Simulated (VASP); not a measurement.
# Lattice of Nb across functionals and dispersion corrections, part 2 of 3

Aim: relax Nb at several levels and hold each cell against experiment. LASPH is on for some levels and off for others; the table marks which. The start is a cell from a database of measured crystal structures.

VASP 6.6.1, plane waves and PAW; the level of theory is named at each step.

Still holding for the runs below: This run has no spin polarisation. Its electron count is odd, so without a moment it is a metal by construction. The k-mesh is coarse for a metal.

So far, final volume (Å³): step 2 (relaxation, level LDA) 17.1; step 3 (relaxation, level PBEsol) 17.5.

## Step 4: Relaxation with PBE

This step: PBE; plane waves and PAW (Nb_sv) (VASP 6.6.1).

PBE, the usual starting point, adds the gradient of the density.

The input, INCAR:

```
SYSTEM = Nb
PREC = Accurate
ENCUT = 520
EDIFF = 1E-06
NELM = 100
ISMEAR = -1
SIGMA = 0.05
LREAL = .FALSE.
ALGO = Normal
GGA = PE
NBANDS = 12
LORBIT = 11
LWAVE = .FALSE.
LCHARG = .FALSE.
KPAR = 2
IBRION = 2
NSW = 60
ISIF = 3
EDIFFG = -0.01
```

The input, POSCAR:

```
Nb
1.0
   -1.6506050000      1.6506050000      1.6506050000
    1.6506050000     -1.6506050000      1.6506050000
    1.6506050000      1.6506050000     -1.6506050000
Nb
1
Direct
    0.0000000000      0.0000000000      0.0000000000
```

The input, KPOINTS:

```
Automatic mesh
0
Gamma
9 9 9
0 0 0
```

Potentials, in the order of the species: Nb_sv (PBE family, release 64).

The run is started by

```
mpirun -np 2 vasp_std
```

What it wrote:

```text
[banner, memory and clock lines left out]
running    2 mpi-ranks, on    1 nodes
[...]
LDA part: xc-table for (Slater+PW92), standard interpolation
 POSCAR, INCAR and KPOINTS ok, starting setup
[...]
entering main loop
       N       E                     dE             d eps       ncg     rms          rms(c)
DAV:   1     0.119060032027E+03    0.11906E+03   -0.73285E+03   840   0.109E+03
DAV:   2    -0.559481875623E+01   -0.12465E+03   -0.12006E+03   904   0.388E+02
DAV:   3    -0.103140613492E+02   -0.47192E+01   -0.44398E+01  1192   0.666E+01
DAV:   4    -0.106383035379E+02   -0.32424E+00   -0.32240E+00  1240   0.159E+01
[...]
DAV:  10    -0.102310719926E+02   -0.18023E-04   -0.23305E-05  1000   0.650E-02    0.139E-02
DAV:  11    -0.102310652861E+02    0.67065E-05   -0.49883E-06  1072   0.386E-02    0.251E-03
DAV:  12    -0.102310651018E+02    0.18434E-06   -0.12735E-07   608   0.452E-03
   1 F= -.10231065E+02 E0= -.10225114E+02  d E =-.102311E+02
[...]
DAV:   7    -0.102306261813E+02    0.16882E-05   -0.54051E-06  1264   0.208E-02    0.491E-03
DAV:   8    -0.102306264502E+02   -0.26888E-06   -0.25239E-07   556   0.575E-03
   2 F= -.10230626E+02 E0= -.10224582E+02  d E =0.438652E-03
 trial-energy change:    0.000439  1 .order    0.000436   -0.001114    0.001986
 step:   0.3593(harm=  0.3593)  dis= 0.00000  next Energy=   -10.231265 (dE=-0.200E-03)
[...]
N       E                     dE             d eps       ncg     rms          rms(c)
DAV:   1    -0.102404469290E+02   -0.98207E-02   -0.25633E-01  1120   0.726E+00    0.764E-01
DAV:   2    -0.102319070654E+02    0.85399E-02   -0.19856E-02  1208   0.185E+00    0.231E-01
DAV:   3    -0.102308738308E+02    0.10332E-02   -0.71837E-03  1496   0.854E-01    0.136E-01
DAV:   4    -0.102310667470E+02   -0.19292E-03   -0.16577E-04  1120   0.137E-01    0.678E-02
DAV:   5    -0.102312646598E+02   -0.19791E-03   -0.48479E-04  1392   0.149E-01    0.305E-02
DAV:   6    -0.102312637576E+02    0.90220E-06   -0.14099E-05   964   0.450E-02    0.438E-03
DAV:   7    -0.102312637670E+02   -0.94262E-08   -0.30113E-06  1152   0.126E-02
   3 F= -.10231264E+02 E0= -.10225273E+02  d E =-.198665E-03
[...]
reached required accuracy - stopping structural energy minimisation
```

Run time: 12 s. Hardware: 2 MPI ranks of AMD EPYC 7R43, shared host; peak memory 0.22 GiB; 22 s of CPU time.

OUTCAR, selected parts (step 4):

```text
  Total       -0.0006239     -0.0006239     -0.0006239      0.0000000     -0.0000000      0.0000000
  in kB       -0.0553184     -0.0553184     -0.0553184      0.0000000     -0.0000000      0.0000000
  external PRESSURE =      -0.0553184 kB  Pullay stress =       0.0000000 kB

 POSITION                                       TOTAL-FORCE (eV/Angst)
 -----------------------------------------------------------------------------------
      0.00000      0.00000      0.00000         0.000000      0.000000      0.000000
 -----------------------------------------------------------------------------------
    total drift:                               -0.000000      0.000000      0.000000

  FREE ENERGIE OF THE ION-ELECTRON SYSTEM (eV)
  ---------------------------------------------------
  free  energy   TOTEN  =       -10.2312637670 eV

  energy  without entropy=      -10.2192829615  energy(sigma->0) =      -10.22527336

[... 2 parts as in an earlier step ...]

[... 2 further parts left out ...]
[key lines of the parts left out:]
E-fermi :  11.1395
```

Relaxation path:

| step | energy less that of the first step (eV) | largest force (eV/Å) | pressure (GPa) | volume (Å³) |
| --- | --- | --- | --- | --- |
| 1 | 0.0000 | 0.0000 | 0.78 | 17.99 |
| 2 | 0.0004 | 0.0000 | -1.38 | 18.22 |
| 3 | -0.0002 | 0.0000 | -0.01 | 18.07 |

| conventional cell, symmetrised | before | after | change |
| --- | --- | --- | --- |
| a (Å) | 3.301 | 3.306 | +0.2 % |
| b (Å) | 3.301 | 3.306 | +0.2 % |
| c (Å) | 3.301 | 3.306 | +0.2 % |
| volume (Å³/atom) | 17.99 | 18.07 | +0.5 % |

The relaxed structure:

```
Nb
1.0
    -1.65312    1.65312    1.65312
     1.65312   -1.65312    1.65312
     1.65312    1.65312   -1.65312
Nb
1
Direct
  0.00000 0.00000 0.00000
```

It ends at 18.07 Å³/atom, +0.5 % from the start, with -0.01 GPa left. The conventional cell has a = 3.306 Å.

## Step 5: Relaxation with r2SCAN

This step: r2SCAN; plane waves and PAW (Nb_sv) (VASP 6.6.1).

r2SCAN adds the kinetic-energy density, costs more than a GGA and is run with LASPH.

Edit INCAR of step 4 so:

```diff
@@ -9,3 +9,4 @@
 ALGO = Normal
-GGA = PE
+METAGGA = R2SCAN
+LASPH = .TRUE.
 NBANDS = 12
```

POSCAR is that of step 4.

KPOINTS is that of step 4.

The run is started by

```
mpirun -np 2 vasp_std
```

What it wrote:

```text
[banner, memory and clock lines left out]
running    2 mpi-ranks, on    1 nodes
[...]
[... a notice as in an earlier step ...]

 LDA part: xc-table for (None), standard interpolation
 POSCAR, INCAR and KPOINTS ok, starting setup
[...]
entering main loop
       N       E                     dE             d eps       ncg     rms          rms(c)
DAV:   1     0.103103085211E+03    0.10310E+03   -0.74739E+03   840   0.112E+03
DAV:   2    -0.258740023883E+02   -0.12898E+03   -0.12413E+03   908   0.401E+02
DAV:   3    -0.312934660320E+02   -0.54195E+01   -0.51388E+01  1272   0.706E+01
DAV:   4    -0.315826040669E+02   -0.28914E+00   -0.28640E+00  1196   0.150E+01
[...]
DAV:  10    -0.248577989662E+02    0.39662E-03   -0.14213E-03  1376   0.530E-01    0.283E-02
DAV:  11    -0.248577998439E+02   -0.87766E-06   -0.31000E-05  1280   0.545E-02    0.217E-02
DAV:  12    -0.248577996670E+02    0.17695E-06   -0.53016E-06  1332   0.278E-02
   1 F= -.24857800E+02 E0= -.24852136E+02  d E =-.248578E+02
[...]
DAV:   3    -0.248577630765E+02    0.98895E-04   -0.66379E-04  1484   0.272E-01    0.408E-02
DAV:   4    -0.248577784547E+02   -0.15378E-04   -0.13946E-05  1144   0.420E-02    0.195E-02
DAV:   5    -0.248577972518E+02   -0.18797E-04   -0.31340E-05  1312   0.364E-02    0.676E-03
DAV:   6    -0.248577976026E+02   -0.35076E-06   -0.18477E-06   828   0.155E-02
   2 F= -.24857798E+02 E0= -.24852127E+02  d E =0.206440E-05
 trial-energy change:    0.000002  1 .order    0.000014   -0.000041    0.000069
 step:   0.5365(harm=  0.3688)  dis= 0.00000  next Energy=   -24.857812 (dE=-0.128E-04)
[...]
N       E                     dE             d eps       ncg     rms          rms(c)
DAV:   1    -0.248579604462E+02   -0.16319E-03   -0.46940E-03  1008   0.102E+00    0.979E-02
DAV:   2    -0.248578328451E+02    0.12760E-03   -0.34158E-04  1180   0.254E-01    0.326E-02
DAV:   3    -0.248578114375E+02    0.21408E-04   -0.14129E-04  1492   0.125E-01    0.189E-02
DAV:   4    -0.248578125517E+02   -0.11142E-05   -0.28442E-06   968   0.190E-02    0.900E-03
DAV:   5    -0.248578133794E+02   -0.82778E-06   -0.70325E-06  1308   0.187E-02
   3 F= -.24857813E+02 E0= -.24852146E+02  d E =-.137125E-04
[...]
reached required accuracy - stopping structural energy minimisation
```

Elapsed: 55 s, on 2 MPI ranks; peak memory 0.23 GiB; 1.8 min of CPU time.

OUTCAR, selected parts (step 5):

```text
  Total        0.0047304      0.0047304      0.0047304      0.0000000      0.0000000      0.0000000
  in kB        0.4218758      0.4218758      0.4218758      0.0000000      0.0000000      0.0000000
  external PRESSURE =       0.4218758 kB  Pullay stress =       0.0000000 kB

 POSITION                                       TOTAL-FORCE (eV/Angst)
 -----------------------------------------------------------------------------------
     -0.00000      0.00000      0.00000         0.000000     -0.000000      0.000000
 -----------------------------------------------------------------------------------
    total drift:                               -0.000000      0.000000      0.000000

  FREE ENERGIE OF THE ION-ELECTRON SYSTEM (eV)
  ---------------------------------------------------
  free  energy   TOTEN  =       -24.8578133794 eV

  energy  without entropy=      -24.8464776581  energy(sigma->0) =      -24.85214552

[... 2 parts as in an earlier step ...]

[... 2 further parts left out ...]
[key lines of the parts left out:]
E-fermi :  11.1745
```

Little changed from the start: no atom moved by 0.005 Å and no cell edge by 0.1 %.

It ends at 17.96 Å³/atom, -0.1 % from the start, with 0.04 GPa left. The conventional cell has a = 3.300 Å.

## Step 6: Relaxation with PBE + D3(BJ)

This step: PBE with D3(BJ); plane waves and PAW (Nb_sv) (VASP 6.6.1).

A dispersion term adds the long-range attraction that semilocal functionals lack. D3 with Becke-Johnson damping keeps a finite attraction at short range.

Edit INCAR of step 5 so:

```diff
@@ -9,4 +9,4 @@
 ALGO = Normal
-METAGGA = R2SCAN
-LASPH = .TRUE.
+GGA = PE
+IVDW = 12
 NBANDS = 12
```

POSCAR is that of step 5.

KPOINTS is that of step 5.

The run is started by

```
mpirun -np 2 vasp_std
```

What it wrote:

```text
[... set-up lines as in an earlier step ...]
 entering main loop
       N       E                     dE             d eps       ncg     rms          rms(c)
[... 12 cycles as in an earlier step ...]
   1 F= -.10967763E+02 E0= -.10961811E+02  d E =-.109678E+02
[...]
2 F= -.10935833E+02 E0= -.10931757E+02  d E =0.319299E-01
[...]
3 F= -.10980024E+02 E0= -.10974545E+02  d E =-.122611E-01
[...]
4 F= -.10980029E+02 E0= -.10974562E+02  d E =-.122662E-01
[...]
reached required accuracy - stopping structural energy minimisation
```

Run time: 16 s. Hardware: 2 MPI ranks; peak memory 0.25 GiB; 31 s of CPU time.

From OUTCAR (step 6):

```text
 Edisp (eV)   -0.76406

 Edisp (eV)   -0.76462

  Total       0.00013     0.00013     0.00013     0.00000    -0.00000     0.00000
  in kB       0.01226     0.01226     0.01226     0.00000    -0.00000     0.00000
  external pressure =        0.01 kB  Pullay stress =        0.00 kB

 POSITION                                       TOTAL-FORCE (eV/Angst)
 -----------------------------------------------------------------------------------
      0.00000      0.00000      0.00000        -0.000000      0.000000      0.000000
 -----------------------------------------------------------------------------------
    total drift:                               -0.000000      0.000000      0.000000

  FREE ENERGIE OF THE ION-ELECTRON SYSTEM (eV)
  ---------------------------------------------------
  free  energy   TOTEN  =       -10.9800287942 eV

  energy  without entropy=      -10.9690958934  energy(sigma->0) =      -10.97456234

[... 2 parts as in an earlier step ...]

[... 2 further parts left out ...]
[key lines of the parts left out:]
E-fermi :  11.7162
```

Dispersion corrections of this kind ignore metallic screening and tend to overbind metals.

It ends at 17.36 Å³/atom, -3.5 % from the start, with 0.00 GPa left. The conventional cell has a = 3.262 Å. Against plain PBE, the dispersion term moves a by -1.3 %.

## Step 7: Relaxation with r2SCAN + rVV10

This step: r2SCAN with rVV10; plane waves and PAW (Nb_sv) (VASP 6.6.1).

LUSE_VDW switches on a nonlocal correlation term for dispersion.

Edit INCAR of step 6 so:

```diff
@@ -9,4 +9,8 @@
 ALGO = Normal
-GGA = PE
-IVDW = 12
+METAGGA = R2SCAN
+LUSE_VDW = .TRUE.
+IVDW_NL = 2
+BPARAM = 11.95
+CPARAM = 0.0093
+LASPH = .TRUE.
 NBANDS = 12
```

POSCAR is that of step 6.

KPOINTS is that of step 6.

The run is started by

```
mpirun -np 2 vasp_std
```

What it wrote:

```text
[banner, memory and clock lines left out]
running    2 mpi-ranks, on    1 nodes
[...]
|                                                                             |
|               ----> ADVICE to this user running VASP <----                  |
|                                                                             |
|     You have switched on vdW-DFT.                                           |
|     This routine was written and supplied by Jiri Klimes. We recommend      |
|     that you carefully read and cite the following publications:            |
|       J. Klimes, D.R. Bowler, A. Michelides                                 |
|          J. Phys.: Cond Matt. 22 022201 (2010)                              |
|       J. Klimes, D.R. Bowler, A. Michelides                                 |
|          Phys. Rev. B. 83, 195131 (2011)                                    |
|     and references therein.                                                 |
|                                                                             |

[...]
DAV:   5    -0.246455267268E+02   -0.49423E-03   -0.10983E-03  1276   0.217E-01    0.382E-02
Total rVV10 correction in eV:      0.2116946    13.0726378
Total rVV10 correction in eV:      0.2116946    13.0726378
DAV:   6    -0.246455320490E+02   -0.53223E-05   -0.89630E-05  1068   0.101E-01    0.241E-02
Total rVV10 correction in eV:      0.2116826    13.0726378
Total rVV10 correction in eV:      0.2116826    13.0726378
DAV:   7    -0.246455259385E+02    0.61105E-05   -0.98229E-06  1100   0.399E-02    0.291E-03
Total rVV10 correction in eV:      0.2116837    13.0726378
Total rVV10 correction in eV:      0.2116837    13.0726378
DAV:   8    -0.246455280720E+02   -0.21334E-05   -0.11077E-06   776   0.879E-03    0.173E-03
Total rVV10 correction in eV:      0.2116832    13.0726378
Total rVV10 correction in eV:      0.2116832    13.0726378
DAV:   9    -0.246455284054E+02   -0.33346E-06   -0.21158E-07   468   0.435E-03
Total rVV10 correction in eV:      0.2116832    13.0726378
Total rVV10 correction in eV:      0.2116832    13.0726378
Total rVV10 correction in eV:      0.2116833    13.0726378
Total rVV10 correction in eV:      0.2116833    13.0726378
   3 F= -.24645528E+02 E0= -.24639873E+02  d E =-.645154E-03
[...]
reached required accuracy - stopping structural energy minimisation
```

Elapsed: 1.7 min, on 2 MPI ranks; peak memory 0.37 GiB; 3.4 min of CPU time.

OUTCAR, selected parts (step 7):

```text
  Total        0.0003670      0.0003670      0.0003670      0.0000000      0.0000000     -0.0000000
  in kB        0.0329508      0.0329508      0.0329508      0.0000000      0.0000000     -0.0000000
  external PRESSURE =       0.0329508 kB  Pullay stress =       0.0000000 kB

 POSITION                                       TOTAL-FORCE (eV/Angst)
 -----------------------------------------------------------------------------------
     -0.00000      0.00000      0.00000         0.000000     -0.000000     -0.000000
 -----------------------------------------------------------------------------------
    total drift:                               -0.000000      0.000000      0.000000

  FREE ENERGIE OF THE ION-ELECTRON SYSTEM (eV)
  ---------------------------------------------------
  free  energy   TOTEN  =       -24.6455284054 eV

  energy  without entropy=      -24.6342180958  energy(sigma->0) =      -24.63987325

[... 2 parts as in an earlier step ...]

[... 2 further parts left out ...]
[key lines of the parts left out:]
E-fermi :  11.2561
```

It ends at 17.84 Å³/atom, -0.8 % from the start, with 0.00 GPa left. The conventional cell has a = 3.292 Å. Against plain r2SCAN, the dispersion term moves a by -0.2 %.

## Step 8: Relaxation with PBEsol + D3(BJ)

This step: PBEsol with D3(BJ); plane waves and PAW (Nb_sv) (VASP 6.6.1).

Edit INCAR of step 7 so:

```diff
@@ -9,8 +9,4 @@
 ALGO = Normal
-METAGGA = R2SCAN
-LUSE_VDW = .TRUE.
-IVDW_NL = 2
-BPARAM = 11.95
-CPARAM = 0.0093
-LASPH = .TRUE.
+GGA = PS
+IVDW = 12
 NBANDS = 12
```

POSCAR is that of step 7.

KPOINTS is that of step 7.

The run is started by

```
mpirun -np 2 vasp_std
```

What it wrote:

```text
[... set-up lines as in an earlier step ...]
 entering main loop
       N       E                     dE             d eps       ncg     rms          rms(c)
[... 12 cycles as in an earlier step ...]
   1 F= -.11713449E+02 E0= -.11707516E+02  d E =-.117134E+02
[...]
2 F= -.11559009E+02 E0= -.11555405E+02  d E =0.154440E+00
[...]
3 F= -.11761008E+02 E0= -.11756149E+02  d E =-.475591E-01
[...]
4 F= -.11761132E+02 E0= -.11756339E+02  d E =-.476830E-01
[...]
reached required accuracy - stopping structural energy minimisation
```

The job ended after 17 s (2 MPI ranks; peak memory 0.23 GiB).

OUTCAR, selected parts (step 8):

```text
 Edisp (eV)   -0.80489

 Edisp (eV)   -0.80732

  Total      -0.00856    -0.00856    -0.00856     0.00000    -0.00000     0.00000
  in kB      -0.81657    -0.81657    -0.81657     0.00000    -0.00000     0.00000
  external pressure =       -0.82 kB  Pullay stress =        0.00 kB

 POSITION                                       TOTAL-FORCE (eV/Angst)
 -----------------------------------------------------------------------------------
      0.00000      0.00000     -0.00000         0.000000      0.000000     -0.000000
 -----------------------------------------------------------------------------------
    total drift:                               -0.000000      0.000000      0.000000

  FREE ENERGIE OF THE ION-ELECTRON SYSTEM (eV)
  ---------------------------------------------------
  free  energy   TOTEN  =       -11.7611323078 eV

  energy  without entropy=      -11.7515451691  energy(sigma->0) =      -11.75633874

[... 2 parts as in an earlier step ...]

[... 2 further parts left out ...]
[key lines of the parts left out:]
E-fermi :  12.0753
```

It ends at 16.79 Å³/atom, -6.6 % from the start, with -0.08 GPa left. The conventional cell has a = 3.227 Å. Against plain PBEsol, the dispersion term moves a by -1.3 %.

[end of part 2 of 3]

[Lines on the potential files, build, host, timing and source positions are cut from VASP's logs without a mark.]

[Logs are printed without paths, hosts, clocks, repeated set-up lines and the standing remarks that a program may print on its own settings, such as how far it seeks lower states.]

[Hosts, paths, dates, database ids (printed as entryN), source tags and the programs' standing remarks are cut or masked in the printed files.]

[A measured line is paired with the nearest computed mode of its activity, which favours agreement.]

[In band tables of VASP the shares of atoms and orbitals are scaled to a sum of 1 inside the atoms' spheres.]
